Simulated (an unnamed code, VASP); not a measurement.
**Hf (Hafnium) in two plane-wave programs**

Aim: how closely do two programs agree when they are given the same cell, functional and k mesh? The structure shown is the end of the unnamed-code relaxation below.

Calculated with the unnamed code; plane waves, with VASP 6.6.1 beside it; PBEsol.

## (1) The starting structure

It takes space group P6_3/mmc (No. 194, hexagonal). The conventional cell has a = 3.188 Å, b = 3.188 Å, c = 4.846 Å, α = 90.00°, β = 90.00°, γ = 120.00°. Hf has 12 Hf at 3.04 to 3.19 Å nearest.

## (2) the unnamed code: relaxation, PBEsol

The unnamed code runs on its PAW soft_1 files.

This run makes the geometry at which the two programs are then compared.

Contents of input.yaml:

```yaml
crystal:
  lattice:
    - [3.1784377277, 0.0, 0.0]
    - [-1.5892188639, 2.7526078166, 0.0]
    - [0.0, 0.0, 4.8455184906]
  atoms:
    - { symbol: Hf, position: [0.3333333327, 0.6666666673, 0.25] }
    - { symbol: Hf, position: [0.6666666673, 0.3333333327, 0.75] }
kpoints:
  mp_grid: { grid: [15, 15, 8] }
hamiltonian:
  xc: pbesol
  pseudopotentials: { kind: paw, paw: { folder: soft_1 }, xc_functional: pbe }
scf:
  occupations: { method: methfessel_paxton, width: 0.2 }
output:
  forces: true
  stress: true
  eigenvalues: true
relax:
  adjacent_minimum: "off"
  f_tol: 0.001
  max_steps: 60
  cell: { stress_tol: 0.01, fix: [c, angles] }
```

The run is started by

```
$ dft run input.yaml --threads 4 --pin off --max-ram 10240MiB --backend cpu --events-out ev --progress --plain --runs-dir out
```

Numbers of over 12 decimals in the logs are rounded to 6 here.

What it wrote:

```text
Warning: crystal.symmetry: narrowed to the stabiliser of the fixed cell quantities (relax.cell.fix) — unitary ops 24 → 8. The narrowing is safe, since a smaller group never makes results wrong: the run goes on under it, on as many k-points as the starting group would need, or more. Excluded: 16 operations that would move a fixed cell quantity at a test strain (relax.cell.fix fixes c, alpha, beta, gamma). The cell can leave their symmetry as it relaxes.
Engine: dft, x86_64-unknown-linux-gnu
Pseudopotentials: kind: paw
Pseudopotential: Hf, paw, valence charge 26, recommended cutoff 420 eV (normal), soft_1/Hf.paw
Functional definition: PBEsol
  exchange = pbesol_x
  correlation = pbesol_c
Crystal: 2 atoms, lattice volume = 42.393 Å³
Basis set: ecut = 420 eV, 833 PW (Γ), exchange–correlation on 48×48×72 points (8 copies of the dense FFT grid, shifted against one another)
Bands: 32, of which v1, the nominal top of the filled ones, is band 26 counted from 1 (25 counted from 0)
Symmetry: 8 space group operations
k-points: 320 of 1800
Non-local potential: Hf, projectors of the file, l = 0: 3, l = 1: 2, l = 2: 2, l = 3: 3
PAW form: soft (Blöchl's): semilocal exchange-correlation on the pseudo side does not see the compensation charge
PAW frozen core: Hf, regenerated for the run's functional, and the local potential with it (the file was generated under x = pbe(κ = 0.804, μ = 0.219515), c = pbe(β = 0.066725))
PAW one-centre angular grid: Hf, 590 points (default); XC on 64 Gauss nodes
Initial density: superposition of atomic densities (chi_scale 0.1, normalization cell)
Initial wavefunctions: pseudopotential atomic-orbital guess
Functional: x = pbesol(κ = 0.804, μ = 0.123457), c = pbesol(β = 0.046)
SCF iter   1: F=—  HF=-31197.830542 eV  |F-HF|=—  |Δ(HF+E_count)|=         —  Δρ=3.64e-2  dr2=6.65e-1  ethr=3.10e-3  ⟨swp⟩=5.2  Hψ=35740  notcnv=0
preconditioner: auto → Kerker (q_TF=auto, 2.823 Å⁻¹)  [metal: Δε(μ)=0.056 eV  Ē_g=16.909 eV  σ=0.200 eV  W_gap=0.24  n_scr=22 (ndim 8)  ℏωp=39.5 eV  f_vac=0.000  D(μ)=1.02/eV (n_scr^D=2)]
SCF iter   2: F=—  HF=-31197.682385 eV  |F-HF|=—  |Δ(HF+E_count)|=   1.48e-1  S|Δr|=    0.00e0  Δρ=2.27e-2  dr2=2.56e-1  ethr=1.28e-3  ⟨swp⟩=3.1  Hψ=20453  notcnv=0  defer=152
SCF iter   3: F=—  HF=-31197.628126 eV  |F-HF|=—  |Δ(HF+E_count)|=   5.43e-2  S|Δr|=    0.00e0  Δρ=9.83e-3  dr2=4.81e-2  ethr=4.92e-4  ⟨swp⟩=2.0  Hψ=16053  notcnv=0  defer=155
SCF iter   4: F=—  HF=-31197.581477 eV  |F-HF|=—  |Δ(HF+E_count)|=   4.66e-2  S|Δr|=    0.00e0  Δρ=3.15e-3  dr2=2.10e-3  ethr=9.25e-5  ⟨swp⟩=2.0  Hψ=18511  notcnv=0  defer=155
SCF iter   5: F=—  HF=-31197.582483 eV  |F-HF|=—  |Δ(HF+E_count)|=   1.01e-3  S|Δr|=    0.00e0  Δρ=6.43e-4  dr2=1.65e-4  ethr=4.03e-6  ⟨swp⟩=2.3  Hψ=15147  notcnv=0  defer=153
SCF iter   6: F=—  HF=-31197.582650 eV  |F-HF|=—  |Δ(HF+E_count)|=   1.67e-4  S|Δr|=    0.00e0  Δρ=1.49e-4  dr2=7.98e-6  ethr=3.18e-7  ⟨swp⟩=2.1  Hψ=18601  notcnv=0  defer=153
SCF iter   7: F=—  HF=-31197.582650 eV  |F-HF|=—  |Δ(HF+E_count)|=   8.28e-7  S|Δr|=    0.00e0  Δρ=3.47e-5  dr2=6.11e-7  ethr=1.53e-8  ⟨swp⟩=2.6  Hψ=19266  notcnv=0  defer=163
SCF iter   8: F=-31197.582650 eV  HF=-31197.582650 eV  |F-HF|=1.40e-8  |Δ(HF+E_count)|=   9.13e-8  S|Δr|=    0.00e0  Δρ=6.79e-6  dr2=2.43e-8  ethr=1.92e-10  ⟨swp⟩=12.2  Hψ=64114  notcnv=0
SCF 1 converged in 8 iterations: F = -31197.582650 eV  dr2 = 2.43e-8
  greatest PAW one-centre occupation: 0.998 electrons in one spin orbital (limit 2), on the Hf atom at site 1 (counted from 0), in its partial waves of l = 0
relax step   1: F+E_penalty+E_count = -31197.58265032 eV  Δ(F+E_penalty+E_count) = +0.000e0 eV  max|allowed force component| = 3.994e-9 eV/Å  Δτ_max = 0.0000 Å  P = +2.469 GPa  Ω = 42.393 Å³  fix = [c, alpha, beta, gamma]  reactions: c +5.836 GPa; gamma -0.000 GPa/rad  (8 SCF iters, dr2 threshold 1.00e-7 eV, accepted)
[...]
relax step   2: F+E_penalty+E_count = -31197.58196187 eV  Δ(F+E_penalty+E_count) = +6.885e-4 eV  max|allowed force component| = 8.089e-9 eV/Å  Δτ_max = 0.0000 Å  P = +0.877 GPa  Ω = 42.977 Å³  energy of the carried Pulay correction = -1.926e-4 eV  fix = [c, alpha, beta, gamma]  (5 SCF iters, dr2 threshold 2.00e-7 eV, rejected (line search))
[...]
relax step   3: F+E_penalty+E_count = -31197.58316989 eV  Δ(F+E_penalty+E_count) = -5.196e-4 eV  max|allowed force component| = 2.375e-9 eV/Å  Δτ_max = 0.0000 Å  P = +1.775 GPa  Ω = 42.643 Å³  energy of the carried Pulay correction = -8.279e-5 eV  fix = [c, alpha, beta, gamma]  reactions: c +5.345 GPa; gamma -0.000 GPa/rad  (9 SCF iters, accepted)
[...]
relax step   4: F+E_penalty+E_count = -31197.58325113 eV  Δ(F+E_penalty+E_count) = -8.124e-5 eV  max|allowed force component| = 1.812e-9 eV/Å  Δτ_max = 0.0000 Å  P = +1.776 GPa  Ω = 42.643 Å³  fix = [c, alpha, beta, gamma]  reactions: c +5.346 GPa; gamma -0.000 GPa/rad  stress off target by 8.86e-3 GPa on what of the cell is left free  SCF on the basis re-selected at this cell (its energy is not comparable with the rows above)  (7 SCF iters)
basis re-selected at this cell: Δ(F+E_penalty+E_count) = -8.124e-5 eV, ΔP = +0.001 GPa vs the last step (what re-selecting the basis moved, of the pressure what is left beyond the Pulay correction that the steps carried, after the strain that the cell walked since its last selection, with what the two solves' SCF thresholds leave and, on support functions, any second-order correction that the steps lacked; it is no m [...]
SCF converged after 7 iterations
Stability not checked: this state was not tested for a lower state beside it, because cold or Methfessel-Paxton smearing, or corrected tetrahedra, fill the levels in a way that the test cannot read (fill_not_monotonic; see scf.lower_state_search)
Free energy (F): -31197.583251 eV
Harris-Foulkes:  -31197.583251 eV  (|F-HF|=3.64e-12)
Internal energy: -31197.589655 eV  (E = F + TS)
E sigma→0 (E₀):  -31197.584852 eV
Entropy (-TS):   0.006404 eV (3.202 meV/atom)
Fermi energy:    19.019859 eV
--- Per-component energies (eV) ---
  E_band       = 29.627736
  E_kinetic    = 822.124349
  E_local      = -12387.857901  (includes V_loc(G=0)·N_el)
  E_nonlocal   = 129.133707
  E_hartree    = 6049.784383
  E_xc         = -530.420752
  E_vxc        = -510.726320  (∫ρ·V_xc dr)
  E_paw        = -15151.216523  (= ΣΔE_a)
  E_vpaw       = -122.615071  (= ΣTr[D̂ρ^β])
  E_aug_tail   = 0.000193  (compensation charges beyond the density's cutoff)
  E_ewald      = -10131.639224
  E_core_change = 2.502112  (= ΣΔE_core)
  E_smearing   = 0.006404  (= −TS)
  E_closure    = 0.000000  (closes the sum)
  Σ components = -31197.583251   (vs F -31197.583251, Δ=0.00e0)
--- Forces (eV/Å), atoms counted from 1 ---
  atom   1  Hf     0.00000000    -0.00000000     0.00000000
  atom   2  Hf    -0.00000000     0.00000000    -0.00000000
  max |Σ_I F_I| component: 0.00e0 eV/Å
--- Stress (GPa, compression-positive) ---
       -0.008859       0.000000      -0.000000
        0.000000      -0.008859       0.000000
       -0.000000       0.000000       5.345644
  P = ⅓ Tr σ = 1.7760 GPa (17.760 kbar)
--- Band table (eV; the first three rows and the last of 320) ---
  k-point 0: bands = [... 22 lower, 11.4372, 15.1895, 20.0481, 20.0481, 20.1915, 20.8483, 21.0379, 21.0379, ... 2 higher]
  k-point 1: bands = [... 22 lower, 11.5999, 15.1444, 19.9131, 19.9160, 19.9160, 20.7002, 20.8754, 20.8754, ... 2 higher]
  k-point 2: bands = [... 22 lower, 12.0683, 14.9327, 19.3955, 19.7425, 19.7425, 20.3010, 20.5078, 20.5078, ... 2 higher]
  k-point 319: bands = [... 22 lower, 15.4153, 15.4153, 18.0325, 18.0325, 20.2768, 20.2768, 21.5291, 21.5291, ... 2 higher]
--- Relaxed structure (3 steps of the walk, 2 accepted, 1 SCFs on fresh bases) ---
  F+E_penalty+E_count = -31197.58325113 eV   max|allowed force component| = 1.812e-9 eV/Å   (the final SCF, on the basis selected at the relaxed cell)
  cell:  # Å, volume = 42.6432 Å³
    - [3.187790, 2.8952427859857174e-11, 0]
    - [-1.593895, 2.760707, 0]
    - [0, 0, 4.8455184906]
  atoms:
    - { symbol: Hf, position: [0.333333, 0.666667, 0.25] }
    - { symbol: Hf, position: [0.666667, 0.333333, 0.75] }
```

The job ended after 67 s (4 threads of Intel Xeon at 2.50GHz (Skylake/Cascade Lake), shared host; peak memory 0.66 GiB).

Reading the cycles: dr2 is the Hartree energy of the density residual (eV), the measure of convergence; HF is the Harris–Foulkes estimate of the energy, which meets the free energy F at convergence.

## (3) VASP: single point, PBEsol, pair 1

The same cell, functional, mesh and smearing now go to VASP, with its own data sets.

Lines of VASP's logs that name or quote its potential files are left out.

Contents of INCAR:

```
SYSTEM = Hf
PREC = Accurate
ENCUT = 500
EDIFF = 1E-06
NELM = 120
ISMEAR = 1
SIGMA = 0.2
LREAL = .FALSE.
ALGO = Normal
GGA = PS
NBANDS = 16
LASPH = .TRUE.
LORBIT = 11
LWAVE = .FALSE.
LCHARG = .FALSE.
ISIF = 2
GGA_COMPAT = .FALSE.
KPAR = 2
```

Contents of POSCAR:

```
Hf
1.0
    3.1877896248      0.0000000000      0.0000000000
   -1.5938948124      2.7607067970      0.0000000000
    0.0000000000      0.0000000000      4.8455184906
Hf
2
Direct
    0.3333333337      0.6666666671      0.2500000000
    0.6666666671      0.3333333337      0.7500000000
```

Contents of KPOINTS:

```
Automatic mesh
0
Gamma
15 15 8
0 0 0
```

PAW data sets: Hf_pv (PBE family, release 64).

The run is started by

```
$ mpirun -np 2 vasp_std
```

What it wrote:

```text
[banner, memory and clock lines left out]
running    2 mpi-ranks, on    1 nodes
 distrk:  each k-point on    1 cores,    2 groups
 distr:  one band on    1 cores,    1 groups

 POSCAR found type information on POSCAR Hf
 POSCAR found :  1 types and       2 ions
|                                                                             |
|               ----> ADVICE to this user running VASP <----                  |
|                                                                             |
|     You enforced a specific xc type in the INCAR file but a different       |
|     [... a line on the potential file left out ...]
|     I HOPE YOU KNOW WHAT YOU ARE DOING!                                     |
|                                                                             |

 LDA part: xc-table for (Slater+PW92), standard interpolation
 POSCAR, INCAR and KPOINTS ok, starting setup
 FFT: planning ... GRIDC
 FFT: planning ... GRID_SOFT
 FFT: planning ... GRID
 WAVECAR not read
 entering main loop
       N       E                     dE             d eps       ncg     rms          rms(c)
DAV:   1     0.458027908448E+02    0.45803E+02   -0.11386E+04  4336   0.117E+03
DAV:   2    -0.202115979054E+02   -0.66014E+02   -0.64525E+02  5712   0.248E+02
DAV:   3    -0.217200299987E+02   -0.15084E+01   -0.15022E+01  5608   0.263E+01
DAV:   4    -0.217311196719E+02   -0.11090E-01   -0.11087E-01  5376   0.274E+00
DAV:   5    -0.217312558759E+02   -0.13620E-03   -0.13619E-03  5568   0.250E-01    0.676E+01
DAV:   6    -0.211889235307E+02    0.54233E+00   -0.48492E-01  5112   0.465E+00    0.401E+01
DAV:   7    -0.209962183173E+02    0.19271E+00   -0.81036E-01  5280   0.579E+00    0.193E+00
DAV:   8    -0.209859992093E+02    0.10219E-01   -0.52369E-02  4896   0.158E+00    0.307E-01
DAV:   9    -0.209861024390E+02   -0.10323E-03   -0.11260E-03  5920   0.246E-01    0.193E-01
DAV:  10    -0.209860925712E+02    0.98677E-05   -0.50613E-05  5048   0.507E-02    0.205E-01
DAV:  11    -0.209860935382E+02   -0.96700E-06   -0.52073E-06  5504   0.163E-02
   1 F= -.20986094E+02 E0= -.20988205E+02  d E =0.633493E-02
```

Parts of OUTCAR (step 3):

```text
ion  position               nearest neighbor table
   1  0.333  0.667  0.250-   2 3.04   2 3.04   2 3.04   2 3.04   2 3.04   2 3.04
   2  0.667  0.333  0.750-   1 3.04   1 3.04   1 3.04   1 3.04   1 3.04   1 3.04

  LATTYP: Found a hexagonal cell.
 ALAT       =     3.1877896248
 C/A-ratio  =     1.5200245502

 Subroutine GETGRP returns: Found 24 space group operations
 (whereof 12 operations were pure point group operations)

The static configuration has the point symmetry D_3d.
 The point group associated with its full space group is D_6h.

 Found    135 irreducible k-points:

   k-points           NKPTS =    135   k-points in BZ     NKDIM =    135   number of bands    NBANDS=     16

   dimension x,y,z NGX =    24 NGY =   24 NGZ =   36
   dimension x,y,z NGXF=    48 NGYF=   48 NGZF=   72

   ENCUT  =  500.0 eV  36.75 Ry    6.06 a.u.   5.81  5.81  8.83*2*pi/ulx,y,z

   NELECT =      20.0000    total number of electrons

 k-points in reciprocal lattice and weights: Automatic mesh
   0.00000000  0.00000000  0.00000000       0.001
   0.06666667  0.00000000  0.00000000       0.003
   0.13333333  0.00000000  0.00000000       0.003
   0.20000000  0.00000000  0.00000000       0.003
   0.26666667  0.00000000  0.00000000       0.003
   0.33333333  0.00000000  0.00000000       0.003
   0.40000000  0.00000000  0.00000000       0.003
   0.46666667  0.00000000  0.00000000       0.003
   0.06666667  0.06666667  0.00000000       0.003
[...]
0.33333333  0.26666667  0.50000000       0.007
   0.33333333  0.33333333  0.50000000       0.001

 average (electrostatic) potential at core
       1 -36.6962       2 -36.6962

 E-fermi :   5.1316

 k-point     1 :       0.0000    0.0000    0.0000
  band No.  band energies     occupation
    ...
      4     -24.9086      2.00000
      5     -24.9086      2.00000
      6     -24.8669      2.00000
      7      -2.4516      2.00000
      8       1.3069      2.00000
      9       6.1716     -0.00000
     10       6.1716     -0.00000
     11       6.3075     -0.00000
     12       6.9668     -0.00000
     13       7.1606     -0.00000
    ...

 k-point     2 :       0.0667    0.0000    0.0000
  band No.  band energies     occupation
    ...
      4     -24.9364      2.00000
      5     -24.9112      2.00000
      6     -24.8746      2.00000
      7      -2.3127      2.00000
      8       1.4377      2.00000
      9       5.8342     -0.00001
     10       6.0675     -0.00000
     11       6.3014     -0.00000
     12       7.0095     -0.00000
     13       7.2349     -0.00000
    ...

 k-point     3 :       0.1333    0.0000    0.0000
  band No.  band energies     occupation
    ...
      4     -25.0134      2.00000
      5     -24.9192      2.00000
      6     -24.8975      2.00000
      7      -1.9092      2.00000
      8       1.8019      2.00000
      9       5.2408      0.21151
     10       5.4464     -0.04856
     11       6.6421     -0.00000
     12       6.6862     -0.00000
     13       7.0179     -0.00000
    ...

  Total       -0.0899093     -0.0899093      1.3041669      0.0000000      0.0000000     -0.0000000
  in kB       -3.3780419     -3.3780419     48.9997161      0.0000000      0.0000000     -0.0000000
  external PRESSURE =      14.0812108 kB  Pullay stress =       0.0000000 kB

  energy-cutoff  :      500.00
  volume of cell :       42.64
      direct lattice vectors                 reciprocal lattice vectors
     3.187789625  0.000000000  0.000000000     0.313696987  0.181113040  0.000000000
    -1.593894812  2.760706797  0.000000000     0.000000000  0.362226080  0.000000000
     0.000000000  0.000000000  4.845518491     0.000000000  0.000000000  0.206376263

 POSITION                                       TOTAL-FORCE (eV/Angst)
 -----------------------------------------------------------------------------------
      0.00000      1.84047      1.21138        -0.000000     -0.000000      0.000000
      1.59389      0.92024      3.63414         0.000000      0.000000      0.000000
 -----------------------------------------------------------------------------------
    total drift:                               -0.000000     -0.000000      0.000000

  FREE ENERGIE OF THE ION-ELECTRON SYSTEM (eV)
  ---------------------------------------------------
  free  energy   TOTEN  =       -20.9860935382 eV

  energy  without entropy=      -20.9924284677  energy(sigma->0) =      -20.98820518

 total charge
# of ion       s       p       d       tot
------------------------------------------
    1        0.406   6.408   1.615   8.429
    2        0.406   6.408   1.615   8.429
--------------------------------------------------
tot          0.812  12.816   3.229  16.857

[... 3 further parts left out ...]
```

The run ends at a pressure of 1.41 GPa.

## (4) Differences

Known differences besides the potentials themselves: the data sets hold 52 valence electrons in the unnamed code (on its PAW soft_1 files) and 20 in VASP; the cutoff is 420 eV in the unnamed code and 500 eV in VASP; the unnamed code makes its cores anew for this functional, VASP keeps those of its PBE data sets; the unnamed code's pressure holds a Pulay correction, VASP's none. Total energies have different zeros and are not compared.

Compared:

| quantity | unnamed code | VASP | difference |
| --- | --- | --- | --- |
| pressure (GPa) | 1.78 | 1.41 | +0.37 |

## (5) the unnamed code: relaxation, PBEsol

This run makes the geometry at which the two programs are then compared. The cell compared in this pair holds 42.83 Å³, against 42.64 Å³ for the pair before.

The structure compared here is the end of the unnamed-code relaxation.

input.yaml, the sections that differ from step 2:

```yaml
crystal:
  lattice:
    - [3.1693545998, 0.0, 0.0]
    - [-1.5846772999, 2.7447415971, 0.0]
    - [0.0, 0.0, 4.8954722895]
  atoms:
    - { symbol: Hf, position: [0.3333333336, 0.6666666664, 0.25] }
    - { symbol: Hf, position: [0.6666666664, 0.3333333336, 0.75] }
# kpoints, hamiltonian, scf, output, relax: as in step 2
```

The run is started by

```
$ dft run input.yaml --threads 4 --pin off --max-ram 10240MiB --backend cpu --events-out ev --progress --plain --runs-dir out
```

What it wrote:

```text
[...]
Crystal: 2 atoms, lattice volume = 42.586 Å³
Basis set: ecut = 420 eV, 845 PW (Γ), exchange–correlation on 48×48×72 points (8 copies of the dense FFT grid, shifted against one another)
Bands: 32, of which v1, the nominal top of the filled ones, is band 26 counted from 1 (25 counted from 0)
Symmetry: 8 space group operations
k-points: 320 of 1800
[...]
k-point 319: bands = [... 22 lower, 15.3344, 15.3344, 17.9090, 17.9090, 20.1761, 20.1761, 21.4902, 21.4902, ... 2 higher]
--- Relaxed structure (3 steps of the walk, 2 accepted, 1 SCFs on fresh bases) ---
[...]
cell:  # Å, volume = 42.8305 Å³
    - [3.178438, 2.06684503908567e-19, 0.0]
    - [-1.589219, 2.752608, 0.0]
    - [0.0, 0.0, 4.8954722895]
  atoms:
    - { symbol: Hf, position: [0.333333, 0.666667, 0.250000] }
    - { symbol: Hf, position: [0.666667, 0.333333, 0.75] }
[key lines of the parts left out:]
SCF converged after 7 iterations
Free energy (F): -31197.595287 eV
Fermi energy:    18.919964 eV
P = ⅓ Tr σ = 1.1466 GPa (11.466 kbar)
```

Run time: 67 s. Hardware: 4 threads of Intel Xeon at 2.50GHz (Skylake/Cascade Lake), shared host; peak memory 0.66 GiB.

(Part 1 of 2 ends here.)

[Lines on the potential files, build, host, timing and source positions are cut from VASP's logs without a mark.]

[Logs are printed without paths, hosts, clocks, repeated set-up lines and the standing remarks that a program may print on its own settings, such as how far it seeks lower states.]

[Hosts, paths, dates, database ids (printed as entryN), source tags and the programs' standing remarks are cut or masked in the printed files.]

[VASP runs that did not converge can be left out without a line of their own.]
